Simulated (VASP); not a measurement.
**Shielding tensors and field gradients of CaCl2**

What are the shielding tensors of CaCl2? The cell is of the rutile type, one of the forms listed for this formula, which need not be the common one. The start is a computed cell from the Materials Project.

Method: LDA; plane waves and PAW (Ca_sv, Cl), in the first sound run; inputs show where later runs differ, in VASP 6.6.1.

### 1. The structure

The structure is tetragonal, space group P4_2/mnm (No. 136). The conventional cell has a = 6.405 Å, b = 6.405 Å, c = 4.184 Å, α = 90.00°, β = 90.00°, γ = 90.00°. Nearest to Ca lie 6 Cl at 2.75 Å. Nearest to Cl lie 3 Ca at 2.75 Å. Farther neighbours and most contacts between anions are not listed.

### 2. Ground state

A ground-state run shows first whether the cell has a gap, which the next steps need; its size sets how fine their mesh has to be.

Contents of INCAR:

```
SYSTEM = CaCl2
PREC = Accurate
ENCUT = 400
EDIFF = 1E-07
NELM = 100
ISMEAR = 0
SIGMA = 0.01
LREAL = .FALSE.
ALGO = Normal
GGA = CA
NBANDS = 30
LORBIT = 11
LWAVE = .FALSE.
LCHARG = .FALSE.
KPAR = 2
```

Contents of POSCAR:

```
CaCl2
1.0
    6.4052384500      0.0000000000      0.0000000000
    0.0000000000      6.4052384500      0.0000000000
    0.0000000000      0.0000000000      4.1843254500
Ca Cl
2 4
Direct
    0.0000000000      0.0000000000      0.0000000000
    0.5000000000      0.5000000000      0.5000000000
    0.1967961300      0.8032038700      0.5000000000
    0.3032038700      0.3032038700      0.0000000000
    0.8032038700      0.1967961300      0.5000000000
    0.6967961300      0.6967961300      0.0000000000
```

Contents of KPOINTS:

```
Automatic mesh
0
Gamma
3 3 5
0 0 0
```

The projector-augmented-wave data sets are Ca_sv and Cl (PBE family, release 64).

Launch:

```console
mpirun -np 2 vasp_std
```

Log:

```text
[banner, memory and clock lines left out]
running    2 mpi-ranks, on    1 nodes
 distrk:  each k-point on    1 cores,    2 groups
 distr:  one band on    1 cores,    1 groups

 POSCAR found type information on POSCAR CaCl
 POSCAR found :  2 types and       6 ions
|                                                                             |
|               ----> ADVICE to this user running VASP <----                  |
|                                                                             |
|     You enforced a specific xc type in the INCAR file but a different       |
|     [... a line on the potential file left out ...]
|     I HOPE YOU KNOW WHAT YOU ARE DOING!                                     |
|                                                                             |

 LDA part: xc-table for (Slater(with rela. corr.)+CA(PZ))
 , standard interpolation
 POSCAR, INCAR and KPOINTS ok, starting setup
 FFT: planning ... GRIDC
 FFT: planning ... GRID_SOFT
 FFT: planning ... GRID
 WAVECAR not read
 entering main loop
       N       E                     dE             d eps       ncg     rms          rms(c)
DAV:   1     0.393974288555E+03    0.39397E+03   -0.19274E+04   540   0.118E+03
DAV:   2     0.449814508811E+01   -0.38948E+03   -0.37667E+03   726   0.325E+02
DAV:   3    -0.273113222229E+02   -0.31809E+02   -0.31693E+02   794   0.894E+01
DAV:   4    -0.285220264021E+02   -0.12107E+01   -0.12092E+01   864   0.168E+01
DAV:   5    -0.285701988382E+02   -0.48172E-01   -0.48162E-01   770   0.240E+00    0.627E+00
DAV:   6    -0.281781883183E+02    0.39201E+00   -0.10609E+00   688   0.408E+00    0.379E+00
DAV:   7    -0.281401164335E+02    0.38072E-01   -0.29553E-01   766   0.242E+00    0.138E+00
DAV:   8    -0.281401947814E+02   -0.78348E-04   -0.36412E-02   744   0.106E+00    0.191E-01
DAV:   9    -0.281406317736E+02   -0.43699E-03   -0.32613E-03   818   0.285E-01    0.954E-02
DAV:  10    -0.281408197392E+02   -0.18797E-03   -0.36166E-04   840   0.828E-02    0.157E-02
DAV:  11    -0.281408251324E+02   -0.53932E-05   -0.27844E-05   708   0.326E-02    0.799E-03
DAV:  12    -0.281408257423E+02   -0.60991E-06   -0.43689E-06   952   0.101E-02    0.333E-03
DAV:  13    -0.281408258717E+02   -0.12941E-06   -0.56443E-07   664   0.462E-03    0.998E-04
DAV:  14    -0.281408259056E+02   -0.33958E-07   -0.51780E-08   432   0.137E-03
   1 F= -.28140826E+02 E0= -.28140826E+02  d E =-.217795E-33
```

Wall time 25 s (2 MPI ranks of AMD EPYC 7R43, shared host); peak memory 0.3 GiB.

Lines that name or quote the potential files are left out of all logs, and their timing lines are given in words.

From OUTCAR (step 2):

```text
ion  position               nearest neighbor table
   1  0.000  0.000  0.000-   4 2.75   6 2.75   5 2.75   3 2.75   3 2.75   5 2.75
   2  0.500  0.500  0.500-   3 2.75   5 2.75   4 2.75   6 2.75   4 2.75   6 2.75
   3  0.197  0.803  0.500-   2 2.75   1 2.75   1 2.75
   4  0.303  0.303  0.000-   1 2.75   2 2.75   2 2.75
   5  0.803  0.197  0.500-   2 2.75   1 2.75   1 2.75
   6  0.697  0.697  0.000-   1 2.75   2 2.75   2 2.75

  LATTYP: Found a simple tetragonal cell.
 ALAT       =     6.4052384500
 C/A-ratio  =     0.6532661481

 Subroutine GETGRP returns: Found 16 space group operations
 (whereof  8 operations were pure point group operations)

The static configuration has the point symmetry D_2h.
 The point group associated with its full space group is D_4h.

 Found      9 irreducible k-points:

   k-points           NKPTS =      9   k-points in BZ     NKDIM =      9   number of bands    NBANDS=     30

   dimension x,y,z NGX =    42 NGY =   42 NGZ =   28
   dimension x,y,z NGXF=    84 NGYF=   84 NGZF=   56

   ENCUT  =  400.0 eV  29.40 Ry    5.42 a.u.  10.45 10.45  6.82*2*pi/ulx,y,z

   NELECT =      48.0000    total number of electrons

 k-points in reciprocal lattice and weights: Automatic mesh
   0.00000000  0.00000000  0.00000000       0.022
   0.33333333  0.00000000  0.00000000       0.089
   0.33333333  0.33333333  0.00000000       0.089
   0.00000000  0.00000000  0.20000000       0.044
   0.33333333  0.00000000  0.20000000       0.178
   0.33333333  0.33333333  0.20000000       0.178
   0.00000000  0.00000000  0.40000000       0.044
   0.33333333  0.00000000  0.40000000       0.178
   0.33333333  0.33333333  0.40000000       0.178

 average (electrostatic) potential at core
       1 -47.6142       2 -47.6142       3 -94.0085       4 -94.0085       5 -94.0085
       6 -94.0085

 E-fermi :  -0.6806

 k-point     1 :       0.0000    0.0000    0.0000
  band No.  band energies     occupation
    ...
     20      -1.9967      2.00000
     21      -1.2615      2.00000
     22      -1.0178      2.00000
     23      -1.0178      2.00000
     24      -0.7634      2.00000
     25       4.2959      0.00000
     26       4.3329      0.00000
     27       4.8674      0.00000
     28       5.2855      0.00000
     29       5.2978      0.00000
    ...

 k-point     2 :       0.3333    0.0000    0.0000
  band No.  band energies     occupation
    ...
     20      -1.7702      2.00000
     21      -1.6020      2.00000
     22      -1.4340      2.00000
     23      -1.1205      2.00000
     24      -0.9528      2.00000
     25       4.5703      0.00000
     26       4.7018      0.00000
     27       5.3303      0.00000
     28       5.4662      0.00000
     29       5.5135      0.00000
    ...

 k-point     3 :       0.3333    0.3333    0.0000
  band No.  band energies     occupation
    ...
     20      -1.7017      2.00000
     21      -1.5771      2.00000
     22      -1.5290      2.00000
     23      -1.2936      2.00000
     24      -1.1098      2.00000
     25       4.5739      0.00000
     26       4.7395      0.00000
     27       5.3300      0.00000
     28       5.4662      0.00000
     29       5.5105      0.00000
    ...

  Total       -2.7512929     -2.7512929     -3.2607007      0.0000000      0.0000000      0.0000000
  in kB      -25.6774180    -25.6774180    -30.4316474      0.0000000      0.0000000      0.0000000
  external PRESSURE =     -27.2621612 kB  Pullay stress =       0.0000000 kB

  energy-cutoff  :      400.00
  volume of cell :      171.67
      direct lattice vectors                 reciprocal lattice vectors
     6.405238450  0.000000000  0.000000000     0.156122213  0.000000000  0.000000000
     0.000000000  6.405238450  0.000000000     0.000000000  0.156122213  0.000000000
     0.000000000  0.000000000  4.184325450     0.000000000  0.000000000  0.238987147

 POSITION                                       TOTAL-FORCE (eV/Angst)
 -----------------------------------------------------------------------------------
      0.00000      0.00000      0.00000         0.000000      0.000000      0.000000
      3.20262      3.20262      2.09216         0.000000      0.000000      0.000000
      1.26053      5.14471      2.09216        -0.052631      0.052631      0.000000
      1.94209      1.94209      0.00000         0.052631      0.052631      0.000000
      5.14471      1.26053      2.09216         0.052631     -0.052631     -0.000000
      4.46315      4.46315      0.00000        -0.052631     -0.052631     -0.000000
 -----------------------------------------------------------------------------------
    total drift:                               -0.000000      0.000000     -0.000000

  FREE ENERGIE OF THE ION-ELECTRON SYSTEM (eV)
  ---------------------------------------------------
  free  energy   TOTEN  =       -28.1408259056 eV

  energy  without entropy=      -28.1408259056  energy(sigma->0) =      -28.14082591

 total charge
# of ion       s       p       d       tot
------------------------------------------
    1        2.026   5.846   0.216   8.088
    2        2.026   5.846   0.216   8.088
    3        1.574   3.520   0.000   5.094
    4        1.574   3.520   0.000   5.094
    5        1.574   3.520   0.000   5.094
    6        1.574   3.520   0.000   5.094
--------------------------------------------------
tot         10.346  25.773   0.433  36.551

[... 3 further parts left out ...]
```

The gap is read on the k-mesh alone, so it is an upper bound where the band edges lie off the mesh. The PAW data sets were made with PBE, though LDA sets exist; this is a small mismatch.

A gap read on the k-mesh alone can miss the band edges.

Numbers from this step:

```
free energy (TOTEN)            : -28.14 eV
Fermi energy                   : -0.6806 eV
pressure                       : -2.726 GPa
gap on the k-mesh              : 5.059 eV
least direct gap on the k-mesh : 5.059 eV
```

The cell has a gap of 5.06 eV on this mesh and a pressure of -2.7 GPa, which holds the misfit of the given cell and coordinates with this functional, and any error of cutoff, mesh and data sets. Forces of up to 0.074 eV/Å remain in these settings, with PBE data sets under LDA.

(Continued in part 2 of 3.)

[Lines on the potential files, build, host, timing and source positions are cut from VASP's logs without a mark.]

[Logs are printed without paths, hosts, clocks, repeated set-up lines and the standing remarks that a program may print on its own settings, such as how far it seeks lower states.]

[Hosts, paths, dates, database ids (printed as entryN), source tags and the programs' standing remarks are cut or masked in the printed files.]
